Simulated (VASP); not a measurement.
# Ca3PbO (Pm-3m) in VASP: notebook

Runs on Ca3PbO. Level: PBEsol. Tasks: single point.

Program: VASP 6.6.1. These are calculated values, not measurements. Logs are shortened: lines on timing, memory, paths and dates and some standing lists are left out, and cuts for length are marked.

## 1. The cell of the first run

The structure is cubic, space group Pm-3m (No. 221). Conventional cell: a = 4.847 Å, b = 4.847 Å, c = 4.847 Å, α = 90.00°, β = 90.00°, γ = 90.00°. Within 3.2 Å of Ca (site symmetry 4/mmm) lie 2 O at 2.42 Å. Within 4.5 Å of Pb (site symmetry m-3m) lie 12 Ca at 3.43 Å and 8 O at 4.20 Å. O (site symmetry m-3m) has 6 Ca at 2.42 Å within 3.2 Å.

## 2. Single point, PBEsol

Contents of INCAR:

```
PREC = Accurate
ENCUT = 520
EDIFF = 1E-7
ISMEAR = 0
SIGMA = 0.15
LREAL = False
LASPH = True
NELM = 60
ALGO = Normal
ISIF = 2
LWAVE = False
LCHARG = True
GGA = PS
LELF = True
LVHAR = True
NBANDS = 33
```

Contents of KPOINTS:

```
regular mesh
0
Gamma
  10 10 10
```

Contents of POSCAR:

```
Ca3PbO
1.0
    4.8470000000      0.0000000000      0.0000000000
    0.0000000000      4.8470000000      0.0000000000
    0.0000000000      0.0000000000      4.8470000000
Ca Pb O
3 1 1
Direct
    0.0000000000      0.5000000000      0.5000000000
    0.5000000000      0.0000000000      0.5000000000
    0.5000000000      0.5000000000      0.0000000000
    0.0000000000      0.0000000000      0.0000000000
    0.5000000000      0.5000000000      0.5000000000
```

Potentials or basis: VASP PAW PBE potentials, release 64 (Ca_sv, Pb_d, O).

The run is started by

```bash
$ cat potpaw_PBE.64/Ca_sv/POTCAR potpaw_PBE.64/Pb_d/POTCAR potpaw_PBE.64/O/POTCAR > POTCAR
$ mpirun -np 1 vasp_std > vasp.out
```

OUTCAR:

```text
PREC = Accurate
   ENCUT = 520
   EDIFF = 1E-7
   ISMEAR = 0
   LREAL = False
   LASPH = True
   NELM = 60
   ISIF = 2
   GGA = PS

 ion  position               nearest neighbor table
   1  0.000  0.500  0.500-   5 2.42   5 2.42   4 3.43   4 3.43   4 3.43   4 3.43
   2  0.500  0.000  0.500-   5 2.42   5 2.42   4 3.43   4 3.43   4 3.43   4 3.43
   3  0.500  0.500  0.000-   5 2.42   5 2.42   4 3.43   4 3.43   4 3.43   4 3.43
   4  0.000  0.000  0.000-   1 3.43   2 3.43   3 3.43   1 3.43   2 3.43   1 3.43   3 3.43   1 3.43
                             2 3.43   3 3.43   2 3.43   3 3.43
   5  0.500  0.500  0.500-   1 2.42   2 2.42   3 2.42   3 2.42   2 2.42   1 2.42

  LATTYP: Found a simple cubic cell.
 ALAT       =     4.8470000000

  Lattice vectors:

 A1 = (   4.8470000000,   0.0000000000,   0.0000000000)
 A2 = (   0.0000000000,   4.8470000000,   0.0000000000)
 A3 = (   0.0000000000,   0.0000000000,   4.8470000000)

Analysis of symmetry for initial positions (statically):
=====================================================================
 Subroutine PRICEL returns:
 Original cell was already a primitive cell.

 Routine SETGRP: Setting up the symmetry group for a
 simple cubic supercell.

 Subroutine GETGRP returns: Found 48 space group operations
 (whereof 48 operations were pure point group operations)
 out of a pool of 48 trial point group operations.

The static configuration has the point symmetry O_h .

Analysis of symmetry for dynamics (positions and initial velocities):
=====================================================================
 Subroutine PRICEL returns:
 Original cell was already a primitive cell.

 Routine SETGRP: Setting up the symmetry group for a
 simple cubic supercell.

 Subroutine GETGRP returns: Found 48 space group operations
 (whereof 48 operations were pure point group operations)
 out of a pool of 48 trial point group operations.

The dynamic configuration has the point symmetry O_h .

 Subroutine INISYM returns: Found 48 space group operations
 (whereof 48 operations are pure point group operations),
 and found     1 'primitive' translations

----------------------------------------------------------------------------------------

                                     Primitive cell

  volume of cell :     113.8726

  direct lattice vectors                    reciprocal lattice vectors
     4.847000000  0.000000000  0.000000000     0.206313183  0.000000000  0.000000000
     0.000000000  4.847000000  0.000000000     0.000000000  0.206313183  0.000000000
     0.000000000  0.000000000  4.847000000     0.000000000  0.000000000  0.206313183

  length of vectors
     4.847000000  4.847000000  4.847000000     0.206313183  0.206313183  0.206313183

  position of ions in fractional coordinates (direct lattice)
     0.000000000  0.500000000  0.500000000
     0.500000000  0.000000000  0.500000000
     0.500000000  0.500000000  0.000000000
     0.000000000  0.000000000  0.000000000
     0.500000000  0.500000000  0.500000000

  ion indices of the primitive-cell ions
   primitive index   ion index
                 1           1
                 2           2
                 3           3
                 4           4
                 5           5

----------------------------------------------------------------------------------------

 KPOINTS: regular mesh

Automatic generation of k-mesh.
 Grid dimensions read from file:
 generate k-points for:   10   10   10

 Generating k-lattice:

  Cartesian coordinates                     Fractional coordinates (reciprocal lattice)
     0.020631318  0.000000000  0.000000000     0.100000000  0.000000000  0.000000000
     0.000000000  0.020631318  0.000000000     0.000000000  0.100000000  0.000000000
     0.000000000  0.000000000  0.020631318     0.000000000  0.000000000  0.100000000

  Length of vectors
     0.020631318  0.020631318  0.020631318

  Shift w.r.t. Gamma in fractional coordinates (k-lattice)
     0.000000000  0.000000000  0.000000000

 Subroutine IBZKPT returns following result:
 ===========================================

 Found     56 irreducible k-points:

 Following reciprocal coordinates:
            Coordinates               Weight
  0.000000  0.000000  0.000000      1.000000
  0.100000  0.000000  0.000000      6.000000
  0.200000  0.000000  0.000000      6.000000
  0.300000  0.000000  0.000000      6.000000
  0.400000  0.000000  0.000000      6.000000
  0.500000  0.000000  0.000000      3.000000
[... 16 lines left out ...]
  0.200000  0.100000  0.100000     24.000000
  0.300000  0.100000  0.100000     24.000000
 [... further k-points ...]
   k-points           NKPTS =     56   k-points in BZ     NKDIM =     56   number of bands    NBANDS=     33
   number of dos      NEDOS =    301   number of ions     NIONS =      5
   total plane-waves  NPLWV =  46656
   dimension x,y,z NGX =    36 NGY =   36 NGZ =   36
   dimension x,y,z NGXF=    72 NGYF=   72 NGZF=   72
   ions per type =               3   1   1
   NGX,Y,Z   is equivalent  to a cutoff of  12.35, 12.35, 12.35 a.u.
   NGXF,Y,Z  is equivalent  to a cutoff of  24.70, 24.70, 24.70 a.u.
 SYSTEM =  unknown system
   PREC   = accura    normal or accurate (medium, high low for compatibility)
   ISTART =      0    job   : 0-new  1-cont  2-samecut
   ICHARG =      2    charge: 1-file 2-atom 10-const
   ISPIN  =      1    spin polarized calculation?
   LNONCOLLINEAR =      F non collinear calculations
   LSORBIT =      F    spin-orbit coupling
   LASPH  =      T    aspherical Exc in radial PAW
   ENCUT  =  520.0 eV  38.22 Ry    6.18 a.u.   9.01  9.01  9.01*2*pi/ulx,y,z
   NELM   =     60;   NELMIN=  2; NELMDL= -5     # of ELM steps
   EDIFF  = 0.1E-06   stopping-criterion for ELM
   LREAL  =      F    real-space projection
   EDIFFG = 0.1E-05   stopping-criterion for IOM
   NSW    =      0    number of steps for IOM
   IBRION =     -1    ionic relax: 0-MD 1-quasi-New 2-CG
   NFREE  =      0    steps in history (QN), initial steepest desc. (CG)
   ISIF   =      2    stress and relaxation
   ISYM   =      2    0-nonsym 1-usesym 2-fastsym
   POTIM  = 0.5000    time-step for ionic-motion
   TEBEG  =    0.0;   TEEND  =   0.0 temperature during run
   PSTRESS=    0.0 pullay stress
   NELECT =      50.0000    total number of electrons
   NUPDOWN=      -1.0000    fix difference up-down
   EMIN   =  10.00;   EMAX   =-10.00  energy-range for DOS
   EFERMI =   0.00;   METHOD = LEGACY
   ISMEAR =     0;   SIGMA  =   0.15  broadening in eV -4-tet -1-fermi 0-gaus
   EFERMI_NEDOS =   21; number of points for ismear=-14 and -15
   IALGO  =     38    algorithm
   IMIX   =      4    mixing-type and parameters
     AMIX     =   0.40;   BMIX     =  1.00
     AMIX_MAG =   1.60;   BMIX_MAG =  1.00
  volume/ion in A,a.u.               =      22.77       153.69
  Fermi-wavevector in a.u.,A,eV,Ry     =   1.244300  2.351386 21.065667  1.548283
  Thomas-Fermi vector in A             =   2.378573
   LORBIT       =      0    0 simple, 1 ext, 2 COOP (PROOUT), +10 PAW based schemes
   GGA     = PS    functional components
   LHFCALC =     F    Hartree Fock is set to
   AEXX    =    0.0000 exact exchange contribution
   IVDW    =     0    specifies the selected vdW correction
   LEPSILON=     F    determine dielectric tensor
   LRPA    =     F    only Hartree local field effects (RPA)
 non-spin polarized calculation
 Gauss-broadening in eV      SIGMA  =   0.15
  energy-cutoff  :      520.00
  volume of cell :      113.87
 maximum number of plane-waves:      3112
   NGX = 19   NGY = 19   NGZ = 19

 number of electron      50.0000002 magnetization

 Free energy of the ion-electron system (eV)
  ---------------------------------------------------
  ext. energy  EPLUGINS =         0.00000000
  ---------------------------------------------------
  free energy    TOTEN  =       -23.73609794 eV

  energy without entropy =      -23.73464459  energy(sigma->0) =      -23.73537127

 E-fermi :   5.1484     XC(G=0):  -9.8707

 val. band max:        5.1168748158   @ k =   0.0000   0.0000   0.0000
 cond. band min:       5.1892101091   @ k =   0.1000   0.0000   0.0000
 fundamental gap:      0.0723352934
 Fermi energy:         5.1484183371

 k-point     1 :       0.0000    0.0000    0.0000
  band No.  band energies     occupation
      1     -36.1247      2.00000
      2     -36.0404      2.00000
      3     -36.0404      2.00000
      4     -17.4184      2.00000
      5     -17.4184      2.00000
      6     -17.4184      2.00000
[... 25 lines left out ...]
     32       8.6873      0.00000
     33       8.6874      0.00000

 k-point     2 :       0.1000    0.0000    0.0000
  band No.  band energies     occupation
      1     -36.1229      2.00000
      2     -36.0422      2.00000
      3     -36.0404      2.00000
      4     -17.4177      2.00000
      5     -17.4132      2.00000
      6     -17.4132      2.00000
[... 25 lines left out ...]
     32       8.6172      0.00000
     33       8.7512      0.00000

 k-point     3 :       0.2000    0.0000    0.0000
  band No.  band energies     occupation
      1     -36.1175      2.00000
      2     -36.0473      2.00000
      3     -36.0404      2.00000
      4     -17.4150      2.00000
      5     -17.3986      2.00000
      6     -17.3986      2.00000
[... 25 lines left out ...]
     32       8.4304      0.00000
     33       8.9078      0.00000

 k-point     4 :       0.3000    0.0000    0.0000
  band No.  band energies     occupation
      1     -36.1097      2.00000
      2     -36.0550      2.00000
      3     -36.0403      2.00000
      4     -17.4084      2.00000
      5     -17.3780      2.00000
      6     -17.3780      2.00000
[... 673 lines left out ...]
     32       8.7697      0.00000
     33       8.7740      0.00000

 k-point    23 :       0.2000    0.1000    0.1000
  band No.  band energies     occupation
      1     -36.1142      2.00000
      2     -36.0479      2.00000
      3     -36.0430      2.00000
      4     -17.4712      2.00000
      5     -17.3745      2.00000
      6     -17.3582      2.00000
[... 25 lines left out ...]
     32       8.6698      0.00000
     33       8.8728      0.00000

 k-point    24 :       0.3000    0.1000    0.1000
  band No.  band energies     occupation
      1     -36.1066      2.00000
      2     -36.0552      2.00000
      3     -36.0429      2.00000
      4     -17.4892      2.00000
      5     -17.3539      2.00000
      6     -17.3277      2.00000
[... 25 lines left out ...]
     32       8.6182      0.00000
     33       8.8142      0.00000

 [... further k-points ...]
[... 5 lines left out ...]
  --------------------------------------------------------------------------------------
  -------------------------------------------------------------------------------------
  Total       -1.0087340     -1.0087340     -1.0087340     -0.0000000     -0.0000000      0.0000000
  in kB      -14.1928038    -14.1928038    -14.1928038     -0.0000000     -0.0000000      0.0000000
  external PRESSURE =     -14.1928038 kB  Pullay stress =       0.0000000 kB

 VOLUME and BASIS-vectors are now :
 -----------------------------------------------------------------------------
  energy-cutoff  :      520.00
  volume of cell :      113.87
      direct lattice vectors                 reciprocal lattice vectors
     4.847000000  0.000000000  0.000000000     0.206313183  0.000000000  0.000000000
     0.000000000  4.847000000  0.000000000     0.000000000  0.206313183  0.000000000
     0.000000000  0.000000000  4.847000000     0.000000000  0.000000000  0.206313183

 POSITION                                       TOTAL-FORCE (eV/Angst)
 -----------------------------------------------------------------------------------
      0.00000      2.42350      2.42350         0.000000      0.000000      0.000000
      2.42350      0.00000      2.42350         0.000000      0.000000      0.000000
      2.42350      2.42350      0.00000         0.000000      0.000000      0.000000
      0.00000      0.00000      0.00000         0.000000      0.000000      0.000000
      2.42350      2.42350      2.42350         0.000000      0.000000      0.000000
 -----------------------------------------------------------------------------------
    total drift:                                0.000000      0.000000      0.000000

  FREE ENERGIE OF THE ION-ELECTRON SYSTEM (eV)
  ---------------------------------------------------
  free  energy   TOTEN  =       -23.7360979428 eV

  energy  without entropy=      -23.7346445889  energy(sigma->0) =      -23.73537127
```

Wall time 3.1 min (1 thread of Intel Xeon Platinum 8488C (Sapphire Rapids), shared host); peak memory 0.34 GiB.

Results:

- Free energy: -23.7361 eV
- Pressure: -1.4 GPa
- Band gap on the k mesh: zero (bands 25 and 26 overlap by 0.04 eV)

Levels at points of the mesh, in eV from the Fermi level:
```tsv
k point	band 23	band 24	band 25	band 26	band 27	band 28
(0.00, 0.00, 0.00)	-0.03	-0.03	0.08	0.08	0.08	0.70
(0.50, 0.00, 0.00)	-3.32	-0.90	-0.90	1.05	1.08	2.09
(0.50, 0.50, 0.00)	-2.33	-2.33	-1.00	1.45	1.95	1.95
(0.50, 0.50, 0.50)	-1.67	-1.67	-1.67	0.98	0.98	0.98
```

Caveat: semilocal functionals underestimate gaps, so a narrow gap can read as zero; the PAW data sets were made with another functional, which shifts forces and pressure a little; spin-orbit coupling is left out, which moves the levels of the heavy elements.

## 3. Single point, PBEsol

Contents of INCAR:

```
SYSTEM = Ca3PbO
ALGO = Normal
EDIFF = 1E-6
ENCUT = 520
GGA = PS
ISIF = 2
ISMEAR = 0
LASPH = .True.
LCHARG = .False.
LREAL = .False.
LWAVE = .False.
NBANDS = 33
NELM = 100
PREC = Accurate
SIGMA = 0.15
```

Contents of KPOINTS:

```
k-points
0
Gamma
  12 12 12
  0 0 0
```

POSCAR is that of step 2.

Potentials or basis: VASP PAW PBE potentials, release 64 (Ca_sv, Pb_d, O).

The run is started by

```bash
$ cat potpaw_PBE.64/Ca_sv/POTCAR potpaw_PBE.64/Pb_d/POTCAR potpaw_PBE.64/O/POTCAR > POTCAR
$ mpirun -np 1 vasp_std > vasp.out
```

OUTCAR:

```text
SYSTEM = Ca3PbO
   EDIFF = 1E-6
   ENCUT = 520
   GGA = PS
   ISIF = 2
   ISMEAR = 0
   LASPH = .True.
   LREAL = .False.
   NELM = 100
   PREC = Accurate

 ion  position               nearest neighbor table
   1  0.000  0.500  0.500-   5 2.42   5 2.42   4 3.43   4 3.43   4 3.43   4 3.43
   2  0.500  0.000  0.500-   5 2.42   5 2.42   4 3.43   4 3.43   4 3.43   4 3.43
   3  0.500  0.500  0.000-   5 2.42   5 2.42   4 3.43   4 3.43   4 3.43   4 3.43
[... 1070 lines left out ...]
  --------------------------------------------------------------------------------------
  -------------------------------------------------------------------------------------
  Total       -1.0018404     -1.0018404     -1.0018404      0.0000000      0.0000000     -0.0000000
  in kB      -14.0958114    -14.0958114    -14.0958114      0.0000000      0.0000000     -0.0000000
  external PRESSURE =     -14.0958114 kB  Pullay stress =       0.0000000 kB

 VOLUME and BASIS-vectors are now :
 -----------------------------------------------------------------------------
  energy-cutoff  :      520.00
  volume of cell :      113.87
      direct lattice vectors                 reciprocal lattice vectors
     4.847000000  0.000000000  0.000000000     0.206313183  0.000000000  0.000000000
     0.000000000  4.847000000  0.000000000     0.000000000  0.206313183  0.000000000
     0.000000000  0.000000000  4.847000000     0.000000000  0.000000000  0.206313183

 POSITION                                       TOTAL-FORCE (eV/Angst)
 -----------------------------------------------------------------------------------
      0.00000      2.42350      2.42350         0.000000      0.000000      0.000000
      2.42350      0.00000      2.42350         0.000000      0.000000      0.000000
      2.42350      2.42350      0.00000         0.000000      0.000000      0.000000
      0.00000      0.00000      0.00000         0.000000      0.000000      0.000000
      2.42350      2.42350      2.42350         0.000000      0.000000      0.000000
 -----------------------------------------------------------------------------------
    total drift:                                0.000000      0.000000      0.000000

  FREE ENERGIE OF THE ION-ELECTRON SYSTEM (eV)
  ---------------------------------------------------
  free  energy   TOTEN  =       -23.7371613616 eV

  energy  without entropy=      -23.7358832325  energy(sigma->0) =      -23.73652230
```

OSZICAR:

```text
N       E                     dE             d eps       ncg     rms          rms(c)
DAV:   1     0.587394315321E+03    0.58739E+03   -0.24512E+04  5544   0.158E+03
DAV:   2     0.297070131989E+02   -0.55769E+03   -0.54077E+03  5810   0.470E+02
DAV:   3    -0.224740431245E+02   -0.52181E+02   -0.51453E+02  8940   0.138E+02
DAV:   4    -0.255772653745E+02   -0.31032E+01   -0.30779E+01  8439   0.297E+01
DAV:   5    -0.258008061419E+02   -0.22354E+00   -0.22340E+00  9175   0.670E+00    0.975E+00
DAV:   6    -0.238442931270E+02    0.19565E+01   -0.11740E+01  7991   0.156E+01    0.474E+00
DAV:   7    -0.237823841690E+02    0.61909E-01   -0.12346E+00  7310   0.546E+00    0.255E+00
DAV:   8    -0.237420969263E+02    0.40287E-01   -0.23205E-01  6980   0.306E+00    0.607E-01
DAV:   9    -0.237366515419E+02    0.54454E-02   -0.64101E-02  8849   0.106E+00    0.222E-01
DAV:  10    -0.237370170625E+02   -0.36552E-03   -0.90319E-03  7510   0.445E-01    0.623E-02
DAV:  11    -0.237373245472E+02   -0.30748E-03   -0.14474E-03  7821   0.188E-01    0.939E-02
DAV:  12    -0.237371559715E+02    0.16858E-03   -0.99880E-04  7053   0.113E-01    0.554E-03
DAV:  13    -0.237371609767E+02   -0.50052E-05   -0.51123E-05  7723   0.367E-02    0.246E-03
DAV:  14    -0.237371613616E+02   -0.38490E-06   -0.39736E-06  6686   0.825E-03
   1 F= -.23737161E+02 E0= -.23736522E+02  d E =-.127813E-02
```

It took 3.9 min on 1 thread of Intel Xeon Platinum 8488C (Sapphire Rapids), shared host; peak memory 0.42 GiB.

What came out:

```yaml
Free_energy: -23.7372 eV
Pressure: -1.4 GPa
Band_gap_on_the_k_mesh: zero (bands 25 and 26 overlap by 0.06 eV)
```

Caveat: semilocal functionals underestimate gaps, so a narrow gap can read as zero; the PAW data sets were made with another functional, which shifts forces and pressure a little; spin-orbit coupling is left out, which moves the levels of the heavy elements.
